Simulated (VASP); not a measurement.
# Ge8Rh7 (a cell with a defect) in VASP: notebook

One crystal, Ge8Rh7 (a cell with a defect), is run at these levels: PBE; tasks: single point.

All numbers are computed with VASP 6.6.1; they aren't measurements. Logs are shortened: lines on timing, memory, paths and dates and some standing lists are left out, and cuts for length are marked.

**1. Starting point**

The cell holds a defect, 15 atoms: a = 6.490 Å, b = 5.709 Å, c = 6.510 Å, α = 90.00°, β = 90.00°, γ = 90.00°.

**2. Single point, PBE**

Contents of INCAR:

```
SYSTEM = Ge8Rh7
  PREC = Accurate
  ENCUT = 520
  EDIFF = 1E-6
  ISMEAR = 0
  SIGMA = 0.1
  LREAL = Auto
  LASPH = .TRUE.
  NELM = 100
  ALGO = Fast
  ISIF = 2
  LWAVE = .FALSE.
  LCHARG = .FALSE.
  GGA = PE
  NBANDS = 122
```

Contents of KPOINTS:

```
regular mesh
0
G
  2 3 2
  0 0 0
```

Contents of POSCAR:

```
Ge8Rh7
1.0
    6.4902524500      0.0000000000      0.0000000000
    0.0000000000      5.7090183600      0.0000000000
    0.0000000000      0.0000000000      6.5102841000
Rh Ge
7 8
Direct
    0.1985452815     -0.0005582396      0.1249656678
    0.8012480316      0.9948645532      0.3773598759
    0.6987256713      0.4987207643      0.3808013540
    0.2963159006      0.5013998589      0.1249771880
    0.8011757694      0.9948622761      0.8725302787
    0.6986700494      0.4987132324      0.8690871110
    0.2981802349      0.5059671940      0.6249616664
    0.5667890469      0.1955493799      0.1249627493
    0.4290250682      0.8099881115      0.3831935691
    0.0697479803      0.2974034927      0.3842603428
    0.9334868014      0.6826727038      0.1249226589
    0.5625805819      0.1936473016      0.6249046797
    0.4289577365      0.8100250706      0.8667617132
    0.0697073039      0.2974068207      0.8657118358
    0.9529117777      0.7061529226      0.6249533719
```

Potentials or basis: VASP PAW PBE potentials, release 64 (Rh_pv, Ge_d).

Command:

```sh
$ cat potpaw_PBE.64/Rh_pv/POTCAR potpaw_PBE.64/Ge_d/POTCAR > POTCAR
$ mpirun -np 1 vasp_std > vasp.out
```

OUTCAR:

```text
SYSTEM = Ge8Rh7
   PREC = Accurate
   ENCUT = 520
   EDIFF = 1E-6
   ISMEAR = 0
   LREAL = Auto
   LASPH = .TRUE.
   NELM = 100
   ISIF = 2
   GGA = PE

 ion  position               nearest neighbor table
   1  0.199  0.999  0.125-  11 2.50  13 2.50   9 2.50  14 2.54  10 2.54   8 2.64   4 2.91   4 2.94
                             2 3.06   5 3.06
   2  0.801  0.995  0.377-  10 2.45  15 2.51  12 2.51   8 2.52  11 2.57   9 2.64   3 2.91   3 2.95
                             1 3.06   5 3.22   5 3.29
   3  0.699  0.499  0.381-  11 2.49   9 2.49  12 2.52   8 2.55  15 2.58  10 2.67   2 2.91   2 2.95
                             7 3.05   4 3.10   6 3.18   6 3.33
   4  0.296  0.501  0.125-   8 2.48  10 2.52  14 2.52  11 2.57  13 2.58   9 2.58   1 2.91   1 2.94
                             6 3.10   3 3.10   7 3.26   7 3.26
   5  0.801  0.995  0.873-  14 2.45  15 2.51  12 2.51   8 2.52  11 2.57  13 2.64   6 2.91   6 2.95
                             1 3.06   2 3.22   2 3.29
   6  0.699  0.499  0.869-  11 2.49  13 2.49  12 2.52   8 2.55  15 2.58  14 2.67   5 2.91   5 2.95
                             7 3.05   4 3.10   3 3.18   3 3.33
   7  0.298  0.506  0.625-  10 2.46  14 2.46  12 2.47   9 2.49  13 2.49  15 2.52   6 3.05   3 3.05
                             4 3.26   4 3.26
   8  0.567  0.196  0.125-   4 2.48   5 2.52   2 2.52   3 2.55   6 2.55   1 2.64  13 2.91   9 2.91

   9  0.429  0.810  0.383-   7 2.49   3 2.49   1 2.50   4 2.58   2 2.64  12 2.83   8 2.91
  10  0.070  0.297  0.384-   2 2.45   7 2.46   4 2.52   1 2.54   3 2.67  11 2.91  15 2.91
  11  0.933  0.683  0.125-   3 2.49   6 2.49   1 2.50   5 2.57   2 2.57   4 2.57  14 2.91  10 2.91

  12  0.563  0.194  0.625-   7 2.47   2 2.51   5 2.51   3 2.52   6 2.52   9 2.83  13 2.83
  13  0.429  0.810  0.867-   7 2.49   6 2.49   1 2.50   4 2.58   5 2.64  12 2.83   8 2.91
  14  0.070  0.297  0.866-   5 2.45   7 2.46   4 2.52   1 2.54   6 2.67  11 2.91  15 2.91
  15  0.953  0.706  0.625-   2 2.51   5 2.51   7 2.52   3 2.58   6 2.58  10 2.91  14 2.91

  LATTYP: Found a simple orthorhombic cell.
 ALAT       =     5.7090183600
 B/A-ratio  =     1.1368421050
 C/A-ratio  =     1.1403508781

  Lattice vectors:

 A1 = (   0.0000000000,  -5.7090183600,   0.0000000000)
 A2 = (   6.4902524500,   0.0000000000,   0.0000000000)
 A3 = (   0.0000000000,   0.0000000000,   6.5102841000)

Analysis of symmetry for initial positions (statically):
=====================================================================
 Subroutine PRICEL returns:
 Original cell was already a primitive cell.

 Routine SETGRP: Setting up the symmetry group for a
 simple orthorhombic supercell.

 Subroutine GETGRP returns: Found  1 space group operations
 (whereof  1 operations were pure point group operations)
 out of a pool of  8 trial point group operations.

The static configuration has the point symmetry C_1 .

Analysis of symmetry for dynamics (positions and initial velocities):
=====================================================================
 Subroutine PRICEL returns:
 Original cell was already a primitive cell.

 Routine SETGRP: Setting up the symmetry group for a
 simple orthorhombic supercell.

 Subroutine GETGRP returns: Found  1 space group operations
 (whereof  1 operations were pure point group operations)
 out of a pool of  8 trial point group operations.

The dynamic configuration has the point symmetry C_1 .

 Subroutine INISYM returns: Found  1 space group operations
 (whereof  1 operations are pure point group operations),
 and found     1 'primitive' translations

----------------------------------------------------------------------------------------

                                     Primitive cell

  volume of cell :     241.2254

  direct lattice vectors                    reciprocal lattice vectors
     6.490252450  0.000000000  0.000000000     0.154077212  0.000000000  0.000000000
     0.000000000  5.709018360  0.000000000     0.000000000  0.175161462  0.000000000
     0.000000000  0.000000000  6.510284100     0.000000000  0.000000000  0.153603128

  length of vectors
     6.490252450  5.709018360  6.510284100     0.154077212  0.175161462  0.153603128

  position of ions in fractional coordinates (direct lattice)
     0.198545282  0.999441760  0.124965668
     0.801248032  0.994864553  0.377359876
     0.698725671  0.498720764  0.380801354
     0.296315901  0.501399859  0.124977188
     0.801175769  0.994862276  0.872530279
     0.698670049  0.498713232  0.869087111
     0.298180235  0.505967194  0.624961666
     0.566789047  0.195549380  0.124962749
     0.429025068  0.809988111  0.383193569
     0.069747980  0.297403493  0.384260343
     0.933486801  0.682672704  0.124922659
     0.562580582  0.193647302  0.624904680
     0.428957737  0.810025071  0.866761713
     0.069707304  0.297406821  0.865711836
     0.952911778  0.706152923  0.624953372

  ion indices of the primitive-cell ions
   primitive index   ion index
                 1           1
                 2           2
                 3           3
                 4           4
                 5           5
                 6           6
                 7           7
                 8           8
                 9           9
                10          10
                11          11
                12          12
                13          13
                14          14
                15          15

----------------------------------------------------------------------------------------

 KPOINTS: regular mesh

Automatic generation of k-mesh.
 Grid dimensions read from file:
 generate k-points for:    2    3    2

 Generating k-lattice:

  Cartesian coordinates                     Fractional coordinates (reciprocal lattice)
     0.077038606  0.000000000  0.000000000     0.500000000  0.000000000  0.000000000
     0.000000000  0.058387154  0.000000000     0.000000000  0.333333333  0.000000000
     0.000000000  0.000000000  0.076801564     0.000000000  0.000000000  0.500000000

  Length of vectors
     0.077038606  0.058387154  0.076801564

  Shift w.r.t. Gamma in fractional coordinates (k-lattice)
     0.000000000  0.000000000  0.000000000

 Subroutine IBZKPT returns following result:
 ===========================================

 Found      8 irreducible k-points:

 Following reciprocal coordinates:
            Coordinates               Weight
  0.000000  0.000000  0.000000      1.000000
  0.500000  0.000000  0.000000      1.000000
  0.000000  0.333333  0.000000      2.000000
  0.500000  0.333333  0.000000      2.000000
  0.000000  0.000000  0.500000      1.000000
  0.500000  0.000000  0.500000      1.000000
  0.000000  0.333333  0.500000      2.000000
  0.500000  0.333333  0.500000      2.000000
   k-points           NKPTS =      8   k-points in BZ     NKDIM =      8   number of bands    NBANDS=    122
   number of dos      NEDOS =    301   number of ions     NIONS =     15
   total plane-waves  NPLWV =  96768
   dimension x,y,z NGX =    48 NGY =   42 NGZ =   48
   dimension x,y,z NGXF=    96 NGYF=   84 NGZF=   96
   ions per type =               7   8
   NGX,Y,Z   is equivalent  to a cutoff of  12.30, 12.23, 12.26 a.u.
   NGXF,Y,Z  is equivalent  to a cutoff of  24.59, 24.46, 24.51 a.u.
 SYSTEM =  Ge8Rh7
   PREC   = accura    normal or accurate (medium, high low for compatibility)
   ISTART =      0    job   : 0-new  1-cont  2-samecut
   ICHARG =      2    charge: 1-file 2-atom 10-const
   ISPIN  =      1    spin polarized calculation?
   LNONCOLLINEAR =      F non collinear calculations
   LSORBIT =      F    spin-orbit coupling
   LASPH  =      T    aspherical Exc in radial PAW
   ENCUT  =  520.0 eV  38.22 Ry    6.18 a.u.  12.07 10.61 12.10*2*pi/ulx,y,z
   NELM   =    100;   NELMIN=  2; NELMDL= -5     # of ELM steps
   EDIFF  = 0.1E-05   stopping-criterion for ELM
   LREAL  =      T    real-space projection
   EDIFFG = 0.1E-04   stopping-criterion for IOM
   NSW    =      0    number of steps for IOM
   IBRION =     -1    ionic relax: 0-MD 1-quasi-New 2-CG
   NFREE  =      0    steps in history (QN), initial steepest desc. (CG)
   ISIF   =      2    stress and relaxation
   ISYM   =      2    0-nonsym 1-usesym 2-fastsym
   POTIM  = 0.5000    time-step for ionic-motion
   TEBEG  =    0.0;   TEEND  =   0.0 temperature during run
   PSTRESS=    0.0 pullay stress
   NELECT =     217.0000    total number of electrons
   NUPDOWN=      -1.0000    fix difference up-down
   EMIN   =  10.00;   EMAX   =-10.00  energy-range for DOS
   EFERMI =   0.00;   METHOD = LEGACY
   ISMEAR =     0;   SIGMA  =   0.10  broadening in eV -4-tet -1-fermi 0-gaus
   EFERMI_NEDOS =   21; number of points for ismear=-14 and -15
   IALGO  =     68    algorithm
   IMIX   =      4    mixing-type and parameters
     AMIX     =   0.40;   BMIX     =  1.00
     AMIX_MAG =   1.60;   BMIX_MAG =  1.00
  volume/ion in A,a.u.               =      16.08       108.52
  Fermi-wavevector in a.u.,A,eV,Ry     =   1.580352  2.986432 33.980707  2.497512
  Thomas-Fermi vector in A             =   2.680592
   LORBIT       =      0    0 simple, 1 ext, 2 COOP (PROOUT), +10 PAW based schemes
   GGA     = PE    functional components
   LHFCALC =     F    Hartree Fock is set to
   AEXX    =    0.0000 exact exchange contribution
   IVDW    =     0    specifies the selected vdW correction
   LEPSILON=     F    determine dielectric tensor
   LRPA    =     F    only Hartree local field effects (RPA)
 non-spin polarized calculation
 RMM-DIIS sequential band-by-band and
 Gauss-broadening in eV      SIGMA  =   0.10
  energy-cutoff  :      520.00
  volume of cell :      241.23
 maximum number of plane-waves:      6540
   NGX = 25   NGY = 21   NGZ = 25

 number of electron     216.9999988 magnetization

 Free energy of the ion-electron system (eV)
  ---------------------------------------------------
  ext. energy  EPLUGINS =         0.00000000
  ---------------------------------------------------
  free energy    TOTEN  =       -93.59011811 eV

  energy without entropy =      -93.54417721  energy(sigma->0) =      -93.56714766

 E-fermi :   8.5740     XC(G=0): -12.3876

 val. band max:        8.5217658285   @ k =   0.0000   0.3333   0.0000
 cond. band min:       8.5916973381   @ k =   0.0000   0.0000   0.5000
 fundamental gap:      0.0699315096
 Fermi energy:         8.5740086084

 k-point     1 :       0.0000    0.0000    0.0000
  band No.  band energies     occupation
      1     -37.7869      2.00000
      2     -37.7804      2.00000
      3     -37.7764      2.00000
      4     -37.7639      2.00000
      5     -37.7137      2.00000
      6     -37.6913      2.00000
[... 112 lines left out ...]
    119      11.9582      0.00000
    120      12.5721      0.00000

 k-point     2 :       0.5000    0.0000    0.0000
  band No.  band energies     occupation
      1     -37.7845      2.00000
      2     -37.7827      2.00000
      3     -37.7764      2.00000
      4     -37.7636      2.00000
      5     -37.7129      2.00000
      6     -37.6915      2.00000
[... 734 lines left out ...]
      3     -37.7521      2.00000
      4     -37.7509      2.00000
      5     -37.7091      2.00000
      6     -37.6956      2.00000
[... 112 lines left out ...]
    119      11.5670      0.00000
    120      11.6537      0.00000
 [bands above 120 left out]

------------------------ aborting loop because EDIFF is reached ----------------------------------------

  FORCE on cell =-STRESS in cart. coord.  units (eV):
  Direction    XX          YY          ZZ          XY          YZ          ZX
  --------------------------------------------------------------------------------------
  -------------------------------------------------------------------------------------
  Total       -1.6322392      1.2061790      4.6412444      0.3792130      0.0016435     -0.0029036
  in kB      -10.8410520      8.0112335     30.8263462      2.5186673      0.0109159     -0.0192849
  external PRESSURE =       9.3321759 kB  Pullay stress =       0.0000000 kB

 VOLUME and BASIS-vectors are now :
 -----------------------------------------------------------------------------
  energy-cutoff  :      520.00
  volume of cell :      241.23
      direct lattice vectors                 reciprocal lattice vectors
     6.490252450  0.000000000  0.000000000     0.154077212  0.000000000  0.000000000
     0.000000000  5.709018360  0.000000000     0.000000000  0.175161462  0.000000000
     0.000000000  0.000000000  6.510284100     0.000000000  0.000000000  0.153603128

 POSITION                                       TOTAL-FORCE (eV/Angst)
 -----------------------------------------------------------------------------------
      1.28861      5.70583      0.81356        -0.005846      0.000620      0.000452
      5.20030      5.67970      2.45672         0.004136     -0.004521      0.005301
      4.53491      2.84721      2.47913        -0.008258      0.002560      0.000915
      1.92316      2.86250      0.81364         0.012429      0.003582      0.000006
      5.19983      5.67969      5.68042         0.005733     -0.004085     -0.005045
      4.53454      2.84716      5.65800        -0.006909      0.003257     -0.001418
      1.93527      2.88858      4.06868         0.015535     -0.002052      0.000960
      3.67860      1.11640      0.81354        -0.001221     -0.005621     -0.000423
      2.78448      4.62424      2.49470        -0.005127      0.012248     -0.000166
      0.45268      1.69788      2.50164        -0.000579     -0.003963      0.007880
      6.05856      3.89739      0.81328         0.005614     -0.001649      0.000684
      3.65129      1.10554      4.06831        -0.015275     -0.007193      0.001580
      2.78404      4.62445      5.64286        -0.003192      0.010135     -0.001551
      0.45242      1.69790      5.63603         0.000125     -0.003215     -0.009411
      6.18464      4.03144      4.06862         0.002833     -0.000103      0.000236
 -----------------------------------------------------------------------------------
    total drift:                                0.003852     -0.001893     -0.000129

  FREE ENERGIE OF THE ION-ELECTRON SYSTEM (eV)
  ---------------------------------------------------
  free  energy   TOTEN  =       -93.5901181094 eV

  energy  without entropy=      -93.5441772114  energy(sigma->0) =      -93.56714766
```

Run time: 6.5 min. Hardware: 1 thread of Intel Xeon Platinum 8488C (Sapphire Rapids), shared host; peak memory 0.39 GiB.

What came out:

- Free energy: -93.5901 eV
- Pressure: 0.9 GPa
- Largest force: 0.017 eV/Å
- Band gap on the k mesh: none (metal or under the smearing width)

Forces in eV/Å, atoms in the order of the input:
```
Rh  -0.006  0.001  0.000
Rh   0.004 -0.005  0.005
Rh  -0.008  0.003  0.001
Rh   0.012  0.004  0.000
Rh   0.006 -0.004 -0.005
Rh  -0.007  0.003 -0.001
Rh   0.016 -0.002  0.001
Ge  -0.001 -0.006  0.000
Ge  -0.005  0.012  0.000
Ge  -0.001 -0.004  0.008
Ge   0.006 -0.002  0.001
Ge  -0.015 -0.007  0.002
Ge  -0.003  0.010 -0.002
Ge   0.000 -0.003 -0.009
Ge   0.003  0.000  0.000
```

Caveat: the k mesh is coarse (spacing up to 0.48 Å⁻¹), so the values aren't converged.

(Continued in part 2 of 2.)
